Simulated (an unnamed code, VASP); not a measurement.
# Te2Pt (Moncheite): VASP beside the unnamed code

One calculation is typed for both programs; each brings its own data sets and cutoff. How far apart do they land? The cell is taken from a series of VASP runs on this material, whose earlier steps may have relaxed, scaled or displaced it; both programs get it as it stands.

Program: the unnamed code. Level of theory: plane waves, with VASP 6.6.1 beside it; band structure at PBE with D3(BJ) and band structure at PBE with D3(BJ), spin-orbit coupling. Results are calculated unless marked as measured.

### Step 1. Set-up

Symmetry: P-3m1, No. 164, trigonal system. The conventional cell has a = 4.046 Å, b = 4.046 Å, c = 5.124 Å, α = 90.00°, β = 90.00°, γ = 120.00°. Te has 3 Pt at 2.70 Å nearest. Nearest to Pt lie 6 Te at 2.70 Å. Farther neighbours and most contacts between anions are not listed.

### Step 2. VASP: band structure, PBE with D3(BJ)

A single point gives forces, pressure and levels at one fixed geometry, so differences don't come from the geometry; what else differs is listed under the comparison.

Lines of VASP's logs that name or quote its potential files are left out.

Contents of INCAR:

```
SYSTEM = Te2Pt
PREC = Accurate
ENCUT = 400
EDIFF = 1E-06
NELM = 100
ISMEAR = 0
SIGMA = 0.05
LREAL = .FALSE.
ALGO = Normal
GGA = PE
IVDW = 12
NBANDS = 24
LORBIT = 11
LWAVE = .FALSE.
LCHARG = .FALSE.
KPAR = 2
```

Contents of POSCAR:

```
Te2Pt
1.0
    4.0457316313      0.0000000000      0.0000000000
   -2.0228658157      3.5037063697      0.0000000000
    0.0000000000      0.0000000000      5.1244101219
Te Pt
2 1
Direct
    0.3333333333      0.6666666667      0.2653140221
    0.6666666667      0.3333333333      0.7346859779
    0.0000000000      0.0000000000      0.0000000000
```

Contents of KPOINTS:

```
Automatic mesh
0
Gamma
6 6 4
0 0 0
```

Contents of KPOINTS_OPT:

```
Line mode
16
Line-mode
Reciprocal
  0.00000000   0.00000000   0.00000000 GAMMA
  0.50000000   0.00000000   0.00000000 M

  0.50000000   0.00000000   0.00000000 M
  0.33333333   0.33333333   0.00000000 K

  0.33333333   0.33333333   0.00000000 K
  0.00000000   0.00000000   0.00000000 GAMMA

  0.00000000   0.00000000   0.00000000 GAMMA
  0.00000000   0.00000000   0.50000000 A

  0.00000000   0.00000000   0.50000000 A
  0.50000000   0.00000000   0.50000000 L

  0.50000000   0.00000000   0.50000000 L
  0.33333333   0.33333333   0.50000000 H

  0.33333333   0.33333333   0.50000000 H
  0.00000000   0.00000000   0.50000000 A

  0.50000000   0.00000000   0.50000000 L
  0.50000000   0.00000000   0.00000000 M

  0.33333333   0.33333333   0.00000000 K
  0.33333333   0.33333333   0.50000000 H
```

The projector-augmented-wave data sets are Te and Pt (PBE family, release 64).

Run with:

```sh
$ mpirun -np 2 vasp_std
```

Numbers of over 12 decimals in the logs are rounded to 6 here.

Output:

```text
[banner, memory and clock lines left out]
running    2 mpi-ranks, on    1 nodes
 distrk:  each k-point on    1 cores,    2 groups
 distr:  one band on    1 cores,    1 groups

 POSCAR found type information on POSCAR TePt
 POSCAR found :  2 types and       3 ions
 LDA part: xc-table for (Slater+PW92), standard interpolation
 POSCAR, INCAR and KPOINTS ok, starting setup
 FFT: planning ... GRIDC
 FFT: planning ... GRID_SOFT
 FFT: planning ... GRID
 WAVECAR not read
 entering main loop
       N       E                     dE             d eps       ncg     rms          rms(c)
DAV:   1     0.805623923812E+02    0.80562E+02   -0.76885E+03  1184   0.625E+02
DAV:   2    -0.104513272359E+02   -0.91014E+02   -0.86847E+02  1408   0.145E+02
DAV:   3    -0.138460785442E+02   -0.33948E+01   -0.33729E+01  1464   0.264E+01
DAV:   4    -0.138875548002E+02   -0.41476E-01   -0.41471E-01  1384   0.335E+00
DAV:   5    -0.138884758106E+02   -0.92101E-03   -0.92097E-03  1472   0.471E-01    0.132E+01
DAV:   6    -0.136363526818E+02    0.25212E+00   -0.15634E+00  1304   0.866E+00    0.840E+00
DAV:   7    -0.135427179970E+02    0.93635E-01   -0.37188E-01  1240   0.483E+00    0.393E+00
DAV:   8    -0.135127612411E+02    0.29957E-01   -0.66700E-02  1416   0.177E+00    0.723E-01
DAV:   9    -0.135123168638E+02    0.44438E-03   -0.45215E-03  1408   0.399E-01    0.317E-01
DAV:  10    -0.135123584326E+02   -0.41569E-04   -0.51420E-04  1424   0.115E-01    0.652E-02
DAV:  11    -0.135123641221E+02   -0.56895E-05   -0.81653E-05  1408   0.376E-02    0.522E-02
DAV:  12    -0.135123668610E+02   -0.27389E-05   -0.33225E-06  1456   0.108E-02    0.269E-02
DAV:  13    -0.135123687699E+02   -0.19089E-05   -0.32294E-06  1344   0.101E-02    0.855E-03
DAV:  14    -0.135123687568E+02    0.13157E-07   -0.37210E-07   880   0.329E-03
   1 F= -.15205074E+02 E0= -.15204644E+02  d E =-.860742E-03
 Start KPOINTS_OPT (optional k-point list driver)
k-point batch [1-24\144]
       N       E                     dE             ncg
DAV:   1     0.411059582194E+04   -0.48469E+04     1168
DAV:   2     0.193582244398E+04   -0.21748E+04     1368
DAV:   3     0.185545584515E+04   -0.80367E+02     1504
DAV:   4     0.185442690141E+04   -0.10289E+01     1320
DAV:   5     0.185440142182E+04   -0.25480E-01     1496
DAV:   6     0.185440056263E+04   -0.85918E-03     1344
DAV:   7     0.185440053055E+04   -0.32083E-04     1496
DAV:   8     0.185440052944E+04   -0.11090E-05     1048
DAV:   9     0.185440052932E+04   -0.11717E-06     1016
[...]
k-point batch [121-144\144]
       N       E                     dE             ncg
DAV:   1     0.403403915254E+04   -0.11254E+05     1168
DAV:   2     0.182077632454E+04   -0.22133E+04     1424
DAV:   3     0.174160168663E+04   -0.79175E+02     1472
DAV:   4     0.174053439349E+04   -0.10673E+01     1456
DAV:   5     0.174050633008E+04   -0.28063E-01     1496
DAV:   6     0.174050538761E+04   -0.94247E-03     1464
DAV:   7     0.174050535234E+04   -0.35269E-04     1480
DAV:   8     0.174050535112E+04   -0.12265E-05     1160
DAV:   9     0.174050535100E+04   -0.11869E-06     1128
```

From OUTCAR (step 2):

```text
ion  position               nearest neighbor table
   1  0.333  0.667  0.265-   3 2.70   3 2.70   3 2.70   2 3.35   2 3.35   2 3.35   2 3.58   2 3.58
                             2 3.58
   2  0.667  0.333  0.735-   3 2.70   3 2.70   3 2.70   1 3.35   1 3.35   1 3.35   1 3.58   1 3.58
                             1 3.58
   3  0.000  0.000  0.000-   1 2.70   2 2.70   2 2.70   1 2.70   2 2.70   1 2.70

  LATTYP: Found a hexagonal cell.
 ALAT       =     4.0457316313
 C/A-ratio  =     1.2666213652

 Subroutine GETGRP returns: Found 12 space group operations
 (whereof 12 operations were pure point group operations)

The static configuration has the point symmetry D_3d.

 Found     24 irreducible k-points:

   k-points           NKPTS =     24   k-points in BZ     NKDIM =     24   number of bands    NBANDS=     24

   dimension x,y,z NGX =    28 NGY =   28 NGZ =   36
   dimension x,y,z NGXF=    56 NGYF=   56 NGZF=   72

   ENCUT  =  400.0 eV  29.40 Ry    5.42 a.u.   6.60  6.60  8.36*2*pi/ulx,y,z

   NELECT =      22.0000    total number of electrons

 k-points in reciprocal lattice and weights: Automatic mesh
   0.00000000  0.00000000  0.00000000       0.007
   0.16666667 -0.00000000  0.00000000       0.042
   0.33333333 -0.00000000  0.00000000       0.042
   0.50000000 -0.00000000  0.00000000       0.021
   0.16666667  0.16666667  0.00000000       0.042
   0.33333333  0.16666667  0.00000000       0.083
   0.33333333  0.33333333  0.00000000       0.014
   0.00000000  0.00000000  0.25000000       0.014
   0.16666667 -0.00000000  0.25000000       0.042
[...]
0.33333333  0.16666667  0.50000000       0.083
   0.33333333  0.33333333  0.50000000       0.014

 average (electrostatic) potential at core
       1 -86.4651       2 -86.4651       3 -65.9570

 E-fermi :   8.8349

 k-point     1 :       0.0000    0.0000    0.0000
  band No.  band energies     occupation
    ...
      6       5.1060      2.00000
      7       5.1060      2.00000
      8       6.1594      2.00000
      9       8.3428      2.00000
     10       8.3428      2.00000
     11       9.6450      0.00000
     12       9.6450      0.00000
     13      10.4203      0.00000
     14      11.4348      0.00000
     15      13.0349      0.00000
    ...

 k-point     2 :       0.1667   -0.0000    0.0000
  band No.  band energies     occupation
    ...
      7       4.9833      2.00000
      8       5.7608      2.00000
      9       6.9670      2.00000
     10       7.5179      2.00000
     11       8.4732      2.00000
     12      10.3465      0.00000
     13      10.7502      0.00000
     14      12.7184      0.00000
     15      13.5915      0.00000
     16      15.1975      0.00000
    ...

 k-point     3 :       0.3333   -0.0000    0.0000
  band No.  band energies     occupation
    ...
      7       4.8902      2.00000
      8       5.3417      2.00000
      9       6.2685      2.00000
     10       6.3394      2.00000
     11       6.9207      2.00000
     12       9.7002      0.00000
     13      11.1464      0.00000
     14      12.6747      0.00000
     15      14.3822      0.00000
     16      14.9170      0.00000
    ...

 Edisp (eV)   -1.69271

  Total       0.00830     0.00830     0.01951    -0.00000     0.00000     0.00000
  in kB       0.18312     0.18312     0.43026    -0.00000     0.00000     0.00000
  external pressure =        0.27 kB  Pullay stress =        0.00 kB

  energy-cutoff  :      400.00
  volume of cell :       72.64
      direct lattice vectors                 reciprocal lattice vectors
     4.045731631  0.000000000  0.000000000     0.247174082  0.142706022  0.000000000
    -2.022865816  3.503706370  0.000000000     0.000000000  0.285412045  0.000000000
     0.000000000  0.000000000  5.124410122     0.000000000  0.000000000  0.195144412

 POSITION                                       TOTAL-FORCE (eV/Angst)
 -----------------------------------------------------------------------------------
     -0.00000      2.33580      1.35958         0.000000     -0.000000     -0.001270
      2.02287      1.16790      3.76483        -0.000000      0.000000      0.001270
      0.00000      0.00000      0.00000         0.000000      0.000000      0.000000
 -----------------------------------------------------------------------------------
    total drift:                                0.000000     -0.000000     -0.000000

  FREE ENERGIE OF THE ION-ELECTRON SYSTEM (eV)
  ---------------------------------------------------
  free  energy   TOTEN  =       -15.2050744302 eV

  energy  without entropy=      -15.2042136882  energy(sigma->0) =      -15.20464406

 total charge
# of ion       s       p       d       tot
------------------------------------------
    1        1.397   1.860   0.073   3.331
    2        1.397   1.860   0.073   3.331
    3        0.671   0.628   8.092   9.391
--------------------------------------------------
tot          3.466   4.347   8.238  16.052

[... 3 further parts left out ...]
```

Spin-orbit coupling is off here; with elements this heavy it splits and shifts levels by tenths of an eV or more.

### Step 3. The unnamed code: band structure, PBE with D3(BJ)

The unnamed code runs on its default PAW (the set named soft_2) files.

The same cell, functional, mesh and smearing now go to the unnamed code, which takes its cutoff from its data sets.

Contents of input.yaml:

```yaml
crystal:
  lattice:
    - [4.0457316313, 0.0, 0.0]
    - [-2.0228658157, 3.5037063697, 0.0]
    - [0.0, 0.0, 5.1244101219]
  atoms:
    - { symbol: Te, position: [0.3333333333, 0.6666666667, 0.2653140221] }
    - { symbol: Te, position: [0.6666666667, 0.3333333333, 0.7346859779] }
    - { symbol: Pt, position: [0.0, 0.0, 0.0] }
hamiltonian:
  xc: pbe
  pseudopotentials: { kind: paw }
  dispersion: d3bj
kpoints:
  mp_grid: { grid: [6, 6, 4] }
  band_path:
    path:
      - [0.0, 0.0, 0.0]
      - [0.13333, 0.0, 0.0]
      - [0.3, 0.0, 0.0]
      - [0.46667, 0.0, 0.0]
      - [0.46667, 0.06667, 0.0]
      - [0.41111, 0.17778, 0.0]
      - [0.35556, 0.28889, 0.0]
      - [0.28889, 0.28889, 0.0]
      - [0.17778, 0.17778, 0.0]
      - [0.06667, 0.06667, 0.0]
      - [0.0, 0.0, 0.03333]
      - [0.0, 0.0, 0.2]
      - [0.0, 0.0, 0.36667]
      - [0.0, 0.0, 0.5]
      - [0.16667, 0.0, 0.5]
      - [0.3, 0.0, 0.5]
      - [0.46667, 0.0, 0.5]
      - [0.46667, 0.06667, 0.5]
      - [0.41111, 0.17778, 0.5]
      - [0.35556, 0.28889, 0.5]
      - [0.28889, 0.28889, 0.5]
      - [0.17778, 0.17778, 0.5]
      - [0.06667, 0.06667, 0.5]
      - [0.5, 0.0, 0.46667]
      - [0.5, 0.0, 0.3]
      - [0.5, 0.0, 0.13333]
      - [0.33333, 0.33333, 0.0]
      - [0.33333, 0.33333, 0.16667]
      - [0.33333, 0.33333, 0.33333]
      - [0.33333, 0.33333, 0.5]
    npoints: 1
scf:
  occupations: { method: gaussian, width: 0.05 }
  n_extra_bands: 7
output:
  forces: true
  stress: true
  eigenvalues: true
```

Run with:

```sh
$ dft run input.yaml --threads 2 --pin off --max-ram 4608MiB --backend cpu --events-out ev --progress --plain --runs-dir out
```

Output:

```text
scf.n_extra_bands = 7 over 25 filled bands (N_el = 50.0): the run solves 32 bands
Engine: dft, aarch64-unknown-linux-gnu
Pseudopotentials: kind: paw
Pseudopotential: Te, paw, valence charge 16, recommended cutoff 420 eV (normal), Te.paw
Pseudopotential: Pt, paw, valence charge 18, recommended cutoff 420 eV (normal), Pt.paw
Functional definition: PBE
  parameter kappa = 0.804
  parameter beta = 0.066725
  exchange = pbe_x(kappa = kappa, mu = beta*pi^2/3)
  correlation = pbe_c(beta = beta)
Crystal: 3 atoms, lattice volume = 72.639 Å³
Basis set: ecut = 420 eV, 1409 PW (Γ), exchange–correlation on 60×60×72 points (8 copies of the dense FFT grid, shifted against one another)
Bands: 32, of which v1, the nominal top of the filled ones, is band 25 counted from 1 (24 counted from 0)
Symmetry: 12 space group operations
Space group: P-3m1 (ITA 164), of the structure as read, at distance tolerance 4.2e-5 Å
k-points: 24 of 144
Non-local potential: Te, projectors of the file, l = 0: 2, l = 1: 2, l = 2: 2, l = 3: 2
Non-local potential: Pt, projectors of the file, l = 0: 3, l = 1: 2, l = 2: 2, l = 3: 1
PAW form: soft (Blöchl's): semilocal exchange-correlation on the pseudo side does not see the compensation charge
PAW one-centre angular grid: Te, 590 points (default); XC on 64 Gauss nodes
PAW one-centre angular grid: Pt, 590 points (default); XC on 64 Gauss nodes
Initial density: superposition of atomic densities (neutral atoms: chi_scale 0, normalization atom), corrected by the library's trained network
Initial wavefunctions: pseudopotential atomic-orbital guess
Functional: x = pbe(κ = 0.804, μ = 0.219515), c = pbe(β = 0.066725)
SCF iter   1: F=—  HF=-26485.736560 eV  |F-HF|=—  |Δ(HF+E_count)|=         —  Δρ=3.45e-3  dr2=7.92e-3  ethr=1.77e-3  ⟨swp⟩=6.8  Hψ=3445  notcnv=0  defer=2
preconditioner: auto → Resta (q_TF=auto, 2.564 Å⁻¹)  ε∞=5.0  [insulator: Δε(μ)=0.142 eV  Ē_g=10.172 eV  σ=0.050 eV  W_gap=0.83  n_scr=22 (ndim 8)  ℏωp=20.4 eV  f_vac=0.010  D(μ)=0.60/eV (n_scr^D=0)  ε∞_Penn≈5.0]
SCF iter   2: F=—  HF=-26485.735624 eV  |F-HF|=—  |Δ(HF+E_count)|=   9.36e-4  Δρ=1.60e-3  dr2=1.57e-3  ethr=1.58e-5  ⟨swp⟩=2.3  Hψ=1236  notcnv=0  defer=20
SCF iter   3: F=—  HF=-26485.735633 eV  |F-HF|=—  |Δ(HF+E_count)|=   9.29e-6  Δρ=2.32e-4  dr2=2.35e-5  ethr=3.15e-6  ⟨swp⟩=2.0  Hψ=940  notcnv=0  defer=20
SCF iter   4: F=—  HF=-26485.735663 eV  |F-HF|=—  |Δ(HF+E_count)|=   3.05e-5  Δρ=5.43e-5  dr2=2.08e-6  ethr=4.69e-8  ⟨swp⟩=2.0  Hψ=1249  notcnv=0  defer=20
SCF iter   5: F=—  HF=-26485.735665 eV  |F-HF|=—  |Δ(HF+E_count)|=   1.87e-6  Δρ=1.44e-5  dr2=1.51e-7  ethr=4.17e-9  ⟨swp⟩=2.0  Hψ=992  notcnv=0  defer=20
SCF iter   6: F=-26485.735665 eV  HF=-26485.735665 eV  |F-HF|=6.51e-9  |Δ(HF+E_count)|=   1.31e-7  Δρ=3.79e-6  dr2=1.28e-8  ethr=2.00e-10  ⟨swp⟩=10.0  Hψ=3494  notcnv=0
SCF 1 converged in 6 iterations: F = -26485.735665 eV  dr2 = 1.28e-8
  greatest PAW one-centre occupation: 1.000 electrons in one spin orbital (limit 2), on the Pt atom at site 2 (counted from 0), in its partial waves of l = 0
NSCF: frozen V_eff on 30 k-points
SCF converged after 6 iterations
Free energy (F): -26485.735665 eV
Harris-Foulkes:  -26485.735665 eV  (|F-HF|=6.51e-9)
Internal energy: -26485.734888 eV  (E = F + TS)
E sigma→0 (E₀):  -26485.735277 eV
Entropy (-TS):   -0.000777 eV (-0.259 meV/atom)
Fermi energy:    13.974783 eV
--- Per-component energies (eV) ---
  E_band       = -688.588704
  E_kinetic    = 1001.687962
  E_local      = -4372.597919  (includes V_loc(G=0)·N_el)
  E_nonlocal   = -421.417061
  E_hartree    = 2333.334641
  E_xc         = -512.028778
  E_vxc        = -513.429680  (∫ρ·V_xc dr)
  E_paw        = -18779.294862  (= ΣΔE_a)
  E_vpaw       = -1049.500273  (= ΣTr[D̂ρ^β])
  E_aug_tail   = -0.000162  (compensation charges beyond the density's cutoff)
  E_ewald      = -5733.725540
  E_disp       = -1.693169  (pairwise vdW)
  E_smearing   = -0.000777  (= −TS)
  E_closure    = 0.000000  (closes the sum)
  Σ components = -26485.735665   (vs F -26485.735665, Δ=0.00e0)
--- Forces (eV/Å), atoms counted from 1 ---
  atom   1  Te    -0.00000000    -0.00000000     0.00141501
  atom   2  Te     0.00000000     0.00000000    -0.00141501
  atom   3  Pt     0.00000000     0.00000000     0.00000000
  max |Σ_I F_I| component: 2.89e-19 eV/Å
--- Stress (GPa, compression-positive) ---
        0.256271       0.000000       0.000000
        0.000000       0.256271      -0.000000
       -0.000000      -0.000000       0.251376
  P = ⅓ Tr σ = 0.2546 GPa (2.546 kbar)
--- Band table (eV; the first three rows and the last of 24) ---
  k-point 0: bands = [... 21 lower, 11.2946, 13.4863, 13.4863, 14.7910, 14.7910, 15.5546, 16.5981, 18.1970, ... 3 higher]
  k-point 1: bands = [... 21 lower, 11.3792, 13.0010, 13.0010, 14.1433, 15.5052, 15.5052, 17.1466, 19.1417, ... 3 higher]
  k-point 2: bands = [... 21 lower, 11.6963, 12.5788, 12.6623, 12.6623, 16.2082, 16.2082, 18.1904, 18.9918, ... 3 higher]
  k-point 23: bands = [... 21 lower, 9.9908, 10.5176, 11.2754, 11.2754, 16.6026, 16.6026, 19.8473, 20.8239, ... 3 higher]
```

The job ended after 2.1 s (2 threads of Arm Neoverse V2, shared host; peak memory 0.36 GiB).

### Step 4. Side by side

Known differences besides the potentials themselves: the data sets hold 50 valence electrons in the unnamed code (default PAW (the set named soft_2) files) and 22 in VASP; the cutoff is 420 eV in the unnamed code and 400 eV in VASP; VASP leaves aspherical gradient terms in its spheres out (LASPH is not set), the unnamed code keeps them. Total energies have different zeros and are not compared.

Compared:

```
      quantity  unnamed  VASP  difference
pressure (GPa)    0.25  0.03       +0.23
```

At this near-relaxed geometry the largest component of a force difference is 3 meV/Å. Levels from 3 eV below to 2 eV above the Fermi level differ by 9 meV r.m.s. and 26 meV at most; each VASP level is matched to the nearest of the unnamed code, which flatters the figure a little.

(Continued in part 2 of 2.)

[Lines on the potential files, build, host, timing and source positions are cut from VASP's logs without a mark.]

[Logs are printed without paths, hosts, clocks, repeated set-up lines and the standing remarks that a program may print on its own settings, such as how far it seeks lower states.]

[Hosts, paths, dates, database ids (printed as entryN), source tags and the programs' standing remarks are cut or masked in the printed files.]
